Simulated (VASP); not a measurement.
# TaRu (Cmmm) in VASP: further runs

The runs below take TaRu through single point, with PBEsol.

Everything below comes from runs of VASP 6.6.1. Logs are shortened: lines on timing, memory, paths and dates and some standing lists are left out, and cuts for length are marked.

## Step 1: The cell of the first run

It takes space group Cmmm (No. 65, orthorhombic). The conventional cell has a = 3.308 Å, b = 4.683 Å, c = 3.829 Å, α = 90.00°, β = 90.00°, γ = 90.00°. Within 3.3 Å of Ta (site symmetry mmm) lie 8 Ru at 2.53 to 3.02 Å and 4 Ta at 2.87 Å. Within 3.3 Å of Ru (site symmetry mmm) lie 8 Ta at 2.53 to 3.02 Å and 4 Ru at 2.87 Å.

## Step 2: Single point, PBEsol (strain +0.000 along x and y, -0.080 along z)

Input file INCAR:

```
PREC     = Accurate       # precision mode
ENCUT    = 520            # plane-wave cutoff, eV
EDIFF    = 1E-6           # SCF threshold, eV
ISMEAR   = 0              # smearing method
SIGMA    = 0.15           # smearing width, eV
LREAL    = False          # projectors in reciprocal space
LASPH    = True           # aspherical terms in the spheres
NELM     = 60             # most SCF steps
ALGO     = Fast           # electronic algorithm
ISIF     = 2              # what is computed and relaxed
LWAVE    = False          # write WAVECAR
LCHARG   = False          # write CHGCAR
GGA      = PS             # functional
NBANDS   = 20             # bands
```

Input file KPOINTS:

```
Automatic mesh
0
Gamma
  18 18 12
```

Input file POSCAR:

```
TaRu
1.0
    1.6541220000     -2.3416130000      0.0000000000
    1.6541220000      2.3416130000      0.0000000000
    0.0000000000      0.0000000000      3.8294291600
Ta Ru
1 1
Direct
    0.5000000000      0.5000000000      0.5000000000
    0.0000000000      0.0000000000      0.0000000000
```

Potentials or basis: VASP PAW PBE potentials, release 64 (Ta_pv, Ru_pv).

On the command line:

```console
$ cat potpaw_PBE.64/Ta_pv/POTCAR potpaw_PBE.64/Ru_pv/POTCAR > POTCAR
$ mpirun -np 1 vasp_std > vasp.out
```

OUTCAR:

```text
PREC = Accurate
   ENCUT = 520
   EDIFF = 1E-6
   ISMEAR = 0
   LREAL = False
   LASPH = True
   NELM = 60
   ISIF = 2
   GGA = PS

 ion  position               nearest neighbor table
   1  0.500  0.500  0.500-   2 2.53   2 2.53   2 2.53   2 2.53   2 3.02   2 3.02   2 3.02   2 3.02

   2  0.000  0.000  0.000-   1 2.53   1 2.53   1 2.53   1 2.53   1 3.02   1 3.02   1 3.02   1 3.02

  LATTYP: Found a base centered orthorhombic cell.
 ALAT       =     3.3082440000
 B/A-ratio  =     1.4156229105
 C/A-ratio  =     1.1575413301

  Lattice vectors:

 A1 = (   1.6541220000,  -2.3416130000,   0.0000000000)
 A2 = (   1.6541220000,   2.3416130000,   0.0000000000)
 A3 = (   0.0000000000,   0.0000000000,   3.8294291600)

Analysis of symmetry for initial positions (statically):
=====================================================================
 Subroutine PRICEL returns:
 Original cell was already a primitive cell.

 Routine SETGRP: Setting up the symmetry group for a
 base centered orthorhombic supercell.

 Subroutine GETGRP returns: Found  8 space group operations
 (whereof  8 operations were pure point group operations)
 out of a pool of  8 trial point group operations.

The static configuration has the point symmetry D_2h.

Analysis of symmetry for dynamics (positions and initial velocities):
=====================================================================
 Subroutine PRICEL returns:
 Original cell was already a primitive cell.

 Routine SETGRP: Setting up the symmetry group for a
 base centered orthorhombic supercell.

 Subroutine GETGRP returns: Found  8 space group operations
 (whereof  8 operations were pure point group operations)
 out of a pool of  8 trial point group operations.

The dynamic configuration has the point symmetry D_2h.

 Subroutine INISYM returns: Found  8 space group operations
 (whereof  8 operations are pure point group operations),
 and found     1 'primitive' translations

----------------------------------------------------------------------------------------

                                     Primitive cell

  volume of cell :      29.6652

  direct lattice vectors                    reciprocal lattice vectors
     1.654122000 -2.341613000  0.000000000     0.302275165 -0.213528025  0.000000000
     1.654122000  2.341613000  0.000000000     0.302275165  0.213528025  0.000000000
[... 76 lines left out ...]
   PREC   = accura    normal or accurate (medium, high low for compatibility)
   ISTART =      0    job   : 0-new  1-cont  2-samecut
   ICHARG =      2    charge: 1-file 2-atom 10-const
   ISPIN  =      1    spin polarized calculation?
   LNONCOLLINEAR =      F non collinear calculations
   LSORBIT =      F    spin-orbit coupling
   LASPH  =      T    aspherical Exc in radial PAW
   ENCUT  =  520.0 eV  38.22 Ry    6.18 a.u.   5.33  5.33  7.12*2*pi/ulx,y,z
   NELM   =     60;   NELMIN=  2; NELMDL= -5     # of ELM steps
   EDIFF  = 0.1E-05   stopping-criterion for ELM
   LREAL  =      F    real-space projection
   EDIFFG = 0.1E-04   stopping-criterion for IOM
   NSW    =      0    number of steps for IOM
   IBRION =     -1    ionic relax: 0-MD 1-quasi-New 2-CG
   NFREE  =      0    steps in history (QN), initial steepest desc. (CG)
   ISIF   =      2    stress and relaxation
   ISYM   =      2    0-nonsym 1-usesym 2-fastsym
   POTIM  = 0.5000    time-step for ionic-motion
   TEBEG  =    0.0;   TEEND  =   0.0 temperature during run
   PSTRESS=    0.0 pullay stress
   NELECT =      25.0000    total number of electrons
   NUPDOWN=      -1.0000    fix difference up-down
   EMIN   =  10.00;   EMAX   =-10.00  energy-range for DOS
   EFERMI =   0.00;   METHOD = LEGACY
   ISMEAR =     0;   SIGMA  =   0.15  broadening in eV -4-tet -1-fermi 0-gaus
   EFERMI_NEDOS =   21; number of points for ismear=-14 and -15
   IALGO  =     68    algorithm
   IMIX   =      4    mixing-type and parameters
     AMIX     =   0.40;   BMIX     =  1.00
     AMIX_MAG =   1.60;   BMIX_MAG =  1.00
  volume/ion in A,a.u.               =      14.83       100.10
  Fermi-wavevector in a.u.,A,eV,Ry     =   1.546343  2.922165 32.533949  2.391178
  Thomas-Fermi vector in A             =   2.651593
   LORBIT       =      0    0 simple, 1 ext, 2 COOP (PROOUT), +10 PAW based schemes
   GGA     = PS    functional components
   LHFCALC =     F    Hartree Fock is set to
   AEXX    =    0.0000 exact exchange contribution
   IVDW    =     0    specifies the selected vdW correction
   LEPSILON=     F    determine dielectric tensor
   LRPA    =     F    only Hartree local field effects (RPA)
 non-spin polarized calculation
 RMM-DIIS sequential band-by-band and
 Gauss-broadening in eV      SIGMA  =   0.15
  energy-cutoff  :      520.00
  volume of cell :       29.67
 maximum number of plane-waves:       818
 NGX is ok and might be reduce to    24
   NGX = 11   NGY = 11   NGZ = 15

 number of electron      25.0000003 magnetization

 Free energy of the ion-electron system (eV)
  ---------------------------------------------------
  ext. energy  EPLUGINS =         0.00000000
  ---------------------------------------------------
  free energy    TOTEN  =       -22.78786009 eV

  energy without entropy =      -22.76679416  energy(sigma->0) =      -22.77732712

 E-fermi :   9.6951     XC(G=0): -13.7337

 val. band max:        9.6950799587   @ k =  -0.2222   0.1111   0.4167
 cond. band min:       9.6954848692   @ k =  -0.3889   0.0556   0.4167
 fundamental gap:      0.0004049105
 Fermi energy:         9.6951389631

 k-point     1 :       0.0000    0.0000    0.0000
  band No.  band energies     occupation
      1     -33.2455      2.00000
      2     -32.9414      2.00000
      3     -32.7723      2.00000
      4     -24.7125      2.00000
      5     -24.3473      2.00000
      6     -24.1881      2.00000
[... 541 lines left out ...]
     19      20.4917      0.00000
     20      20.9067      0.00000

 [... further k-points ...]
[... 5 lines left out ...]
  --------------------------------------------------------------------------------------
  -------------------------------------------------------------------------------------
  Total        4.5070276      0.3539187      5.1548546      0.0000000      0.0000000      0.0000000
  in kB      243.4187961     19.1146937    278.4071017      0.0000000      0.0000000      0.0000000
  external PRESSURE =     180.3135305 kB  Pullay stress =       0.0000000 kB

 VOLUME and BASIS-vectors are now :
 -----------------------------------------------------------------------------
  energy-cutoff  :      520.00
  volume of cell :       29.67
      direct lattice vectors                 reciprocal lattice vectors
     1.654122000 -2.341613000  0.000000000     0.302275165 -0.213528025  0.000000000
     1.654122000  2.341613000  0.000000000     0.302275165  0.213528025  0.000000000
     0.000000000  0.000000000  3.829429160     0.000000000  0.000000000  0.261135527

 POSITION                                       TOTAL-FORCE (eV/Angst)
 -----------------------------------------------------------------------------------
      1.65412      0.00000      1.91471         0.000000     -0.000000      0.000000
      0.00000      0.00000      0.00000         0.000000      0.000000      0.000000
 -----------------------------------------------------------------------------------
    total drift:                                0.000000     -0.000000      0.000000

  FREE ENERGIE OF THE ION-ELECTRON SYSTEM (eV)
  ---------------------------------------------------
  free  energy   TOTEN  =       -22.7878600922 eV

  energy  without entropy=      -22.7667941560  energy(sigma->0) =      -22.77732712
```

OSZICAR:

```text
N       E                     dE             d eps       ncg     rms          rms(c)
DAV:   1     0.230368999460E+03    0.23037E+03   -0.14178E+04 25504   0.130E+03
DAV:   2    -0.182049898209E+02   -0.24857E+03   -0.24297E+03 27652   0.402E+02
DAV:   3    -0.238589347265E+02   -0.56539E+01   -0.55972E+01 29740   0.626E+01
DAV:   4    -0.238988609142E+02   -0.39926E-01   -0.39875E-01 29908   0.533E+00
DAV:   5    -0.238994932649E+02   -0.63235E-03   -0.63203E-03 30936   0.580E-01    0.221E+01
RMM:   6    -0.230962397556E+02    0.80325E+00   -0.15833E+00 26361   0.987E+00    0.942E+00
RMM:   7    -0.231121022035E+02   -0.15862E-01   -0.81866E-01 28243   0.570E+00    0.648E+00
RMM:   8    -0.227913384070E+02    0.32076E+00   -0.47082E-01 27460   0.494E+00    0.880E-01
RMM:   9    -0.227879300845E+02    0.34083E-02   -0.22280E-02 30217   0.114E+00    0.173E-01
RMM:  10    -0.227878303420E+02    0.99743E-04   -0.26626E-03 32198   0.390E-01    0.825E-02
RMM:  11    -0.227878517357E+02   -0.21394E-04   -0.47352E-04 33624   0.145E-01    0.404E-02
RMM:  12    -0.227878587720E+02   -0.70363E-05   -0.11006E-04 35100   0.651E-02    0.199E-02
RMM:  13    -0.227878593833E+02   -0.61128E-06   -0.23465E-05 33511   0.310E-02    0.405E-03
RMM:  14    -0.227878600922E+02   -0.70889E-06   -0.58131E-06 26326   0.150E-02
   1 F= -.22787860E+02 E0= -.22777327E+02  d E =-.210659E-01
```

stdout:

```text
POSCAR found type information on POSCAR TaRu
 POSCAR found :  2 types and       2 ions
 scaLAPACK will be used
 -----------------------------------------------------------------------------
|                                                                             |
|                                                                             |
|     You enforced a specific xc type in the INCAR file but a different       |
|     I HOPE YOU KNOW WHAT YOU ARE DOING!                                     |
|                                                                             |
 -----------------------------------------------------------------------------

 LDA part: xc-table for (Slater+PW92), standard interpolation
 POSCAR, INCAR and KPOINTS ok, starting setup
 FFT: planning ... GRIDC
 FFT: planning ... GRID_SOFT
 FFT: planning ... GRID
 WAVECAR not read
 entering main loop
WARNING in EDDRMM: call to ZHEGV failed, returncode =   8  4     19
WARNING in EDDRMM: call to ZHEGV failed, returncode =   8  4     19
```

Run time: 3.5 min. Hardware: 1 thread of Intel Xeon 6975P-C, shared host; peak memory 0.46 GiB.

What came out:

* Free energy: -22.7879 eV
* Pressure: 18.0 GPa

Caveat: the cell differs from its parent crystal (strain +0.000 along x and y, -0.080 along z); the PAW data sets were made with another functional, which shifts forces and pressure a little; spin-orbit coupling is left out, which moves the levels of the heavy elements.

## Step 3: Single point, PBEsol (strain -0.040 along x and y, +0.000 along z)

Input file INCAR:

```
PREC     = Accurate       # precision mode
ENCUT    = 520            # plane-wave cutoff, eV
EDIFF    = 1E-6           # SCF threshold, eV
ISMEAR   = 0              # smearing method
SIGMA    = 0.15           # smearing width, eV
LREAL    = F              # projectors in reciprocal space
LASPH    = T              # aspherical terms in the spheres
NELM     = 100            # most SCF steps
ALGO     = Fast           # electronic algorithm
ISIF     = 2              # what is computed and relaxed
LWAVE    = F              # write WAVECAR
LCHARG   = T              # write CHGCAR
GGA      = PS             # functional
LELF     = T              # ELF
LVHAR    = T            
NBANDS   = 20             # bands
```

KPOINTS is that of step 2.

Input file POSCAR:

```
TaRu
1.0
    1.5879571200     -2.2479484800      0.0000000000
    1.5879571200      2.2479484800      0.0000000000
    0.0000000000      0.0000000000      4.1624230000
Ta Ru
1 1
Direct
    0.5000000000      0.5000000000      0.5000000000
    0.0000000000      0.0000000000      0.0000000000
```

Potentials or basis: VASP PAW PBE potentials, release 64 (Ta_pv, Ru_pv).

On the command line:

```console
$ cat potpaw_PBE.64/Ta_pv/POTCAR potpaw_PBE.64/Ru_pv/POTCAR > POTCAR
$ mpirun -np 1 vasp_std > vasp.out
```

Wall time 3.7 min (1 thread of Intel Xeon 6975P-C, shared host); peak memory 0.46 GiB.

The run converged. Its results:

| Quantity | Value |
| --- | --- |
| Free energy | -22.8958 eV |
| Pressure | 12.4 GPa |

Stress tensor (GPa, compression positive):
```
12.66  0.00  0.00
 0.00 13.81  0.00
 0.00  0.00 10.86
```

Levels at points of the mesh, in eV from the Fermi level:
```
           k point  band 8  band 9  band 10  band 11  band 12  band 13  band 14  band 15  band 16  band 17
(0.00, 0.00, 0.00)   -6.00   -4.03    -2.63    -1.72    -0.62    -0.25     0.78     2.31     3.77     4.26
(0.50, 0.00, 0.00)   -4.30   -3.50    -2.70    -2.34    -1.67    -0.72     0.19     3.23     4.18     4.62
(0.50, 0.50, 0.00)   -5.96   -5.79    -4.34     0.94     1.48     1.81     3.14     4.50     5.44     7.64
(0.00, 0.00, 0.50)   -5.68   -3.45    -2.21    -1.57    -0.99    -0.73    -0.40    -0.35     2.80     2.93
(0.50, 0.00, 0.50)   -5.80   -3.91    -3.40    -0.13     0.51     1.02     1.65     2.70     4.21     4.50
(0.50, 0.50, 0.50)   -4.23   -3.99    -3.27    -2.22    -1.23     0.23     1.52     1.75     7.54     7.62
```

Caveat: the cell differs from its parent crystal (strain -0.040 along x and y, +0.000 along z); the PAW data sets were made with another functional, which shifts forces and pressure a little; spin-orbit coupling is left out, which moves the levels of the heavy elements.
